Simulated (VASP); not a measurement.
# Rb2Pd (I4/mmm) in VASP: a series of runs

Rb2Pd is run at these levels: r2SCAN; tasks: single point.

All numbers are computed with VASP 6.6.1; they aren't measurements. Logs are shortened: lines on timing, memory, paths and dates and some standing lists are left out, and cuts for length are marked.

## (1) The cell of the first run

It takes space group I4/mmm (No. 139, tetragonal). The conventional cell has a = 5.831 Å, b = 5.831 Å, c = 7.999 Å, α = 90.00°, β = 90.00°, γ = 90.00°. Within 4.6 Å of Rb (site symmetry -4m2) lie 4 Pd at 3.54 Å and 6 Rb at 4.00 to 4.12 Å. Pd (site symmetry 4/mmm) has 8 Rb at 3.54 Å within 4.6 Å.

## (2) Single point, r2SCAN (strain -0.0300 x Voigt [0, 0, 1, 0, 0, 0])

POSCAR

```
Rb2Pd
1.0
    0.0000000000      4.1232180000      3.9995214600
    4.1232180000      0.0000000000      3.9995214600
    4.1232180000      4.1232180000      0.0000000000
Rb Pd
2 1
Direct
    0.2500000000      0.2500000000      0.2500000000
    0.7500000000      0.7500000000      0.7500000000
    0.0000000000      0.0000000000      0.0000000000
```

INCAR.step1

```
SYSTEM = Rb2Pd
PREC     = Accurate       ! precision mode
ENCUT    = 520            ! plane-wave cutoff, eV
ISMEAR   = 0              ! smearing method
SIGMA    = 0.05           ! smearing width, eV
LREAL    = .False.        ! projectors in reciprocal space
LASPH    = .True.         ! aspherical terms in the spheres
NELM     = 80             ! most SCF steps
NBANDS   = 21             ! bands
GGA      = PE             ! functional
ALGO     = Normal         ! electronic algorithm
EDIFF    = 1E-4           ! SCF threshold, eV
LWAVE    = .True.         ! write WAVECAR
LCHARG   = .False.        ! write CHGCAR
```

INCAR.step2

```
SYSTEM = Rb2Pd
PREC     = Accurate       ! precision mode
ENCUT    = 520            ! plane-wave cutoff, eV
EDIFF    = 1E-6           ! SCF threshold, eV
ISMEAR   = 0              ! smearing method
SIGMA    = 0.05           ! smearing width, eV
LREAL    = .False.        ! projectors in reciprocal space
LASPH    = .True.         ! aspherical terms in the spheres
NELM     = 80             ! most SCF steps
ALGO     = Normal         ! electronic algorithm
ISIF     = 2              ! what is computed and relaxed
LWAVE    = .False.        ! write WAVECAR
LCHARG   = .False.        ! write CHGCAR
METAGGA  = R2SCAN         ! meta-GGA
LMIXTAU  = .True.       
NBANDS   = 21             ! bands
ISTART   = 1
```

KPOINTS

```
regular mesh
0
Gamma
  6 6 6
  0 0 0
```

Potentials or basis: VASP PAW PBE potentials, release 64 (Rb_sv, Pd).

Started as:

```
$ cat potpaw_PBE.64/Rb_sv/POTCAR potpaw_PBE.64/Pd/POTCAR > POTCAR
$ cp INCAR.step1 INCAR
$ mpirun -np 1 vasp_std > vasp.out
$ cp INCAR.step2 INCAR
$ mpirun -np 1 vasp_std > vasp.out
```

OUTCAR:

```text
SYSTEM = Rb2Pd
   PREC = Accurate
   ENCUT = 520
   EDIFF = 1E-6
   ISMEAR = 0
   LREAL = .False.
   LASPH = .True.
   NELM = 80
   ISIF = 2
   METAGGA = R2SCAN
   ISTART = 1

 ion  position               nearest neighbor table
   1  0.250  0.250  0.250-   3 3.54   3 3.54   3 3.54   3 3.54   2 4.00   2 4.00   2 4.12   2 4.12
                             2 4.12   2 4.12
   2  0.750  0.750  0.750-   3 3.54   3 3.54   3 3.54   3 3.54   1 4.00   1 4.00   1 4.12   1 4.12
                             1 4.12   1 4.12
   3  0.000  0.000  0.000-   2 3.54   2 3.54   2 3.54   1 3.54   2 3.54   1 3.54   1 3.54   1 3.54

  LATTYP: Found a body centered tetragonal cell.
 ALAT       =     5.8311108162
 C/A-ratio  =     1.3717871555

  Lattice vectors:

 A1 = (   0.0000000000,  -4.1232180000,  -3.9995214600)
 A2 = (   0.0000000000,   4.1232180000,  -3.9995214600)
 A3 = (   4.1232180000,   0.0000000000,   3.9995214600)

Analysis of symmetry for initial positions (statically):
=====================================================================
 Subroutine PRICEL returns:
 Original cell was already a primitive cell.

 Routine SETGRP: Setting up the symmetry group for a
 body centered tetragonal supercell.

 Subroutine GETGRP returns: Found 16 space group operations
 (whereof 16 operations were pure point group operations)
 out of a pool of 16 trial point group operations.

The static configuration has the point symmetry D_4h.

Analysis of symmetry for dynamics (positions and initial velocities):
=====================================================================
 Subroutine PRICEL returns:
 Original cell was already a primitive cell.

 Routine SETGRP: Setting up the symmetry group for a
 body centered tetragonal supercell.

 Subroutine GETGRP returns: Found 16 space group operations
 (whereof 16 operations were pure point group operations)
 out of a pool of 16 trial point group operations.

The dynamic configuration has the point symmetry D_4h.

 Subroutine INISYM returns: Found 16 space group operations
 (whereof 16 operations are pure point group operations),
 and found     1 'primitive' translations

----------------------------------------------------------------------------------------

                                     Primitive cell

  volume of cell :     135.9911

[... 88 lines left out ...]
   ENCUT  =  520.0 eV  38.22 Ry    6.18 a.u.  10.68 10.68 10.84*2*pi/ulx,y,z
   NELM   =     80;   NELMIN=  2; NELMDL=  0     # of ELM steps
   EDIFF  = 0.1E-05   stopping-criterion for ELM
   LREAL  =      F    real-space projection
   EDIFFG = 0.1E-04   stopping-criterion for IOM
   NSW    =      0    number of steps for IOM
   IBRION =     -1    ionic relax: 0-MD 1-quasi-New 2-CG
   NFREE  =      0    steps in history (QN), initial steepest desc. (CG)
   ISIF   =      2    stress and relaxation
   ISYM   =      2    0-nonsym 1-usesym 2-fastsym
   POTIM  = 0.5000    time-step for ionic-motion
   TEBEG  =    0.0;   TEEND  =   0.0 temperature during run
   PSTRESS=    0.0 pullay stress
   NELECT =      28.0000    total number of electrons
   NUPDOWN=      -1.0000    fix difference up-down
   EMIN   =  10.00;   EMAX   =-10.00  energy-range for DOS
   EFERMI =   0.00;   METHOD = LEGACY
   ISMEAR =     0;   SIGMA  =   0.05  broadening in eV -4-tet -1-fermi 0-gaus
   EFERMI_NEDOS =   21; number of points for ismear=-14 and -15
   IALGO  =     38    algorithm
   IMIX   =      4    mixing-type and parameters
     AMIX     =   0.40;   BMIX     =  1.00
     AMIX_MAG =   1.60;   BMIX_MAG =  1.00
  volume/ion in A,a.u.               =      45.33       305.90
  Fermi-wavevector in a.u.,A,eV,Ry     =   0.966698  1.826794 12.714702  0.934504
  Thomas-Fermi vector in A             =   2.096521
   LORBIT       =      0    0 simple, 1 ext, 2 COOP (PROOUT), +10 PAW based schemes
   METAGGA = R2SCAN    functional components
   LHFCALC =     F    Hartree Fock is set to
   AEXX    =    0.0000 exact exchange contribution
   IVDW    =     0    specifies the selected vdW correction
   LEPSILON=     F    determine dielectric tensor
   LRPA    =     F    only Hartree local field effects (RPA)
 non-spin polarized calculation
 Gauss-broadening in eV      SIGMA  =   0.05
  energy-cutoff  :      520.00
  volume of cell :      135.99
 maximum number of plane-waves:      3695
 NGX is ok and might be reduce to    48
   NGX = 21   NGY = 21   NGZ = 21

 number of electron      27.9999998 magnetization

 Free energy of the ion-electron system (eV)
  ---------------------------------------------------
  ext. energy  EPLUGINS =         0.00000000
  ---------------------------------------------------
  free energy    TOTEN  =       -50.45053801 eV

  energy without entropy =      -50.45053801  energy(sigma->0) =      -50.45053801

 E-fermi :   0.9921     XC(G=0):  -7.4671

 val. band max:        0.6674023373   @ k =   0.5000   0.5000   0.0000
 cond. band min:       1.6624948266   @ k =   0.5000   0.0000   0.0000
 fundamental gap:      0.9950924892
 Fermi energy:         0.9920745968

 k-point     1 :       0.0000    0.0000    0.0000
  band No.  band energies     occupation
      1     -27.8475      2.00000
      2     -27.7824      2.00000
      3     -11.5759      2.00000
      4     -11.4971      2.00000
      5     -11.4971      2.00000
      6     -11.2642      2.00000
[... 565 lines left out ...]
     20       5.8960      0.00000
     21       6.6068      0.00000

 [... further k-points ...]

------------------------ aborting loop because EDIFF is reached ----------------------------------------

  FORCE on cell =-STRESS in cart. coord.  units (eV):
  Direction    XX          YY          ZZ          XY          YZ          ZX
  --------------------------------------------------------------------------------------
  -------------------------------------------------------------------------------------
  Total       -0.3305763     -0.3305763      0.0496025      0.0000000     -0.0000000      0.0000000
  in kB       -3.8946790     -3.8946790      0.5843908      0.0000000     -0.0000000      0.0000000
  external PRESSURE =      -2.4016557 kB  Pullay stress =       0.0000000 kB

 VOLUME and BASIS-vectors are now :
 -----------------------------------------------------------------------------
  energy-cutoff  :      520.00
  volume of cell :      135.99
      direct lattice vectors                 reciprocal lattice vectors
     0.000000000  4.123218000  3.999521460    -0.121264507  0.121264507  0.125014956
     4.123218000  0.000000000  3.999521460     0.121264507 -0.121264507  0.125014956
     4.123218000  4.123218000  0.000000000     0.121264507  0.121264507 -0.125014956

 POSITION                                       TOTAL-FORCE (eV/Angst)
 -----------------------------------------------------------------------------------
      2.06161      2.06161      1.99976         0.000000      0.000000     -0.000000
      6.18483      6.18483      5.99928        -0.000000     -0.000000      0.000000
      0.00000      0.00000      0.00000        -0.000000      0.000000      0.000000
 -----------------------------------------------------------------------------------
    total drift:                               -0.000000     -0.000000     -0.000000

  FREE ENERGIE OF THE ION-ELECTRON SYSTEM (eV)
  ---------------------------------------------------
  free  energy   TOTEN  =       -50.4505380115 eV

  energy  without entropy=      -50.4505380115  energy(sigma->0) =      -50.45053801
```

It took 9 min on 1 thread of Oxide Virtual Turin-like, shared host; peak memory 0.37 GiB.

Results:

```
Free energy            : -50.4505 eV
Pressure               : -0.2 GPa
Band gap on the k mesh : 1.00 eV (least direct gap 1.13 eV)
```

Caveat: the cell differs from its parent crystal (strain -0.0300 x Voigt [0, 0, 1, 0, 0, 0]); the PAW data sets were made with another functional, which shifts forces and pressure a little.

## (3) Single point, r2SCAN (strain +0.0450 x Voigt [0, 0, 1, 0, 0, 0])

POSCAR

```
Rb2Pd
1.0
    0.0000000000      4.1232180000      4.3087628100
    4.1232180000      0.0000000000      4.3087628100
    4.1232180000      4.1232180000      0.0000000000
Rb Pd
2 1
Direct
    0.2500000000      0.2500000000      0.2500000000
    0.7500000000      0.7500000000      0.7500000000
    0.0000000000      0.0000000000      0.0000000000
```

INCAR.step1

```
SYSTEM = Rb2Pd
PREC = Accurate ; ENCUT = 520
ISMEAR = 0 ; SIGMA = 0.05
LREAL = .False. ; LASPH = .True.
NELM = 60 ; NBANDS = 21
GGA = PE ; ALGO = Normal
EDIFF = 1E-4 ; LWAVE = .True.
LCHARG = .False.
```

INCAR.step2

```
SYSTEM = Rb2Pd
PREC = Accurate ; ENCUT = 520
EDIFF = 1E-6 ; ISMEAR = 0
SIGMA = 0.05 ; LREAL = .False.
LASPH = .True. ; NELM = 60
ALGO = Normal ; ISIF = 2
LWAVE = .False. ; LCHARG = .False.
METAGGA = R2SCAN ; LMIXTAU = .True.
NBANDS = 21 ; ISTART = 1
```

KPOINTS

```
Automatic mesh
0
Gamma
  6 6 6
  0 0 0
```

Potentials or basis: VASP PAW PBE potentials, release 64 (Rb_sv, Pd).

Started as:

```
$ cat potpaw_PBE.64/Rb_sv/POTCAR potpaw_PBE.64/Pd/POTCAR > POTCAR
$ cp INCAR.step1 INCAR
$ mpirun -np 1 vasp_std > vasp.out
$ cp INCAR.step2 INCAR
$ mpirun -np 1 vasp_std > vasp.out
```

It took 15 min on 1 thread of Oxide Virtual Turin-like, shared host; peak memory 0.37 GiB.

Results (log left out):

* Free energy: -50.4096 eV
* Pressure: -0.9 GPa
* Band gap on the k mesh: 0.98 eV (least direct gap 1.08 eV)

Stress tensor (GPa, compression positive):
```
-0.64  0.00  0.00
 0.00 -0.64  0.00
 0.00  0.00 -1.30
```

Levels at points of the mesh, in eV from the valence-band top:
```
           k point  band 10  band 11  band 12  band 13  band 14  band 15  band 16  band 17  band 18  band 19
(0.00, 0.00, 0.00)    -0.58    -0.54    -0.47    -0.47    -0.46     2.59     2.75     2.75     4.41     4.52
(0.50, 0.00, 0.00)    -0.54    -0.52    -0.50    -0.48    -0.32     0.98     3.31     3.51     4.62     4.85
(0.50, 0.50, 0.00)    -0.62    -0.51    -0.51    -0.45    -0.06     1.02     2.53     3.68     3.68     4.57
(0.50, 0.00, 0.50)    -0.62    -0.49    -0.47    -0.47     0.00     1.18     2.58     3.49     3.52     4.33
```

Caveat: the cell differs from its parent crystal (strain +0.0450 x Voigt [0, 0, 1, 0, 0, 0]); the PAW data sets were made with another functional, which shifts forces and pressure a little. A k mesh can miss the band edges.

## (4) Single point, r2SCAN (strain +0.0525 x Voigt [0, 0, 1, 0, 0, 0])

POSCAR

```
Rb2Pd
1.0
    0.0000000000      4.1232180000      4.3396869450
    4.1232180000      0.0000000000      4.3396869450
    4.1232180000      4.1232180000      0.0000000000
Rb Pd
2 1
Direct
    0.2500000000      0.2500000000      0.2500000000
    0.7500000000      0.7500000000      0.7500000000
    0.0000000000      0.0000000000      0.0000000000
```

INCAR.step1

```
SYSTEM = Rb2Pd
  PREC = Accurate
  ENCUT = 520
  ISMEAR = 0
  SIGMA = 0.05
  LREAL = .False.
  LASPH = .True.
  NELM = 60
  NBANDS = 21
  GGA = PE
  ALGO = Normal
  EDIFF = 1E-4
  LWAVE = .True.
  LCHARG = .False.
```

INCAR.step2

```
SYSTEM = Rb2Pd
  PREC = Accurate
  ENCUT = 520
  EDIFF = 1E-6
  ISMEAR = 0
  SIGMA = 0.05
  LREAL = .False.
  LASPH = .True.
  NELM = 60
  ALGO = Normal
  ISIF = 2
  LWAVE = .False.
  LCHARG = .False.
  METAGGA = R2SCAN
  LMIXTAU = .True.
  NBANDS = 21
  ISTART = 1
```

KPOINTS is that of step 3.

Started as:

```
$ cat potpaw_PBE.64/Rb_sv/POTCAR potpaw_PBE.64/Pd/POTCAR > POTCAR
$ cp INCAR.step1 INCAR
$ mpirun -np 1 vasp_std > vasp.out
$ cp INCAR.step2 INCAR
$ mpirun -np 1 vasp_std > vasp.out
```

Wall time 12 min (1 thread of Oxide Virtual Turin-like, shared host); peak memory 0.38 GiB.

Results (log left out):

- Free energy: -50.4008 eV
- Pressure: -0.9 GPa
- Band gap on the k mesh: 0.97 eV (least direct gap 1.07 eV)

Stress tensor (GPa, compression positive):
```
-0.65  0.00  0.00
 0.00 -0.65  0.00
 0.00  0.00 -1.42
```

Levels at points of the mesh, in eV from the valence-band top:
```tsv
k point	band 12	band 13	band 14	band 15	band 16	band 17
(0.00, 0.00, 0.00)	-0.47	-0.47	-0.46	2.58	2.75	2.75
(0.50, 0.00, 0.00)	-0.49	-0.47	-0.32	0.97	3.28	3.51
(0.50, 0.50, 0.00)	-0.50	-0.44	-0.07	0.99	2.52	3.68
(0.50, 0.00, 0.50)	-0.46	-0.46	0.00	1.18	2.57	3.46
```

Caveat: the cell differs from its parent crystal (strain +0.0525 x Voigt [0, 0, 1, 0, 0, 0]); the PAW data sets were made with another functional, which shifts forces and pressure a little. A k mesh can miss the band edges.

## (5) Summary

| cell | gap on the mesh (eV) | pressure (GPa) |
| --- | --- | --- |
| a = 5.744, b = 5.744, c = 5.831 Å, angles 59.5, 59.5, 61.0°, 3 atoms | 1.00 | -0.2 |
| a = 5.964, b = 5.964, c = 5.831 Å, angles 60.7, 60.7, 58.5°, 3 atoms | 0.98 | -0.9 |
| a = 5.986, b = 5.986, c = 5.831 Å, angles 60.9, 60.9, 58.3°, 3 atoms | 0.97 | -0.9 |

Alike in all rows: task single point; level r2SCAN; potentials or basis VASP PAW PBE potentials, release 64 (Rb_sv, Pd); no spin polarisation; k mesh 6 × 6 × 6; cutoff (eV) 520; smearing gaussian 0.05 eV.

Caveats: the PAW data sets were made with another functional, which shifts forces and pressure a little.

Total energies depend on the potentials used, so only differences within one code and one set of settings carry meaning.
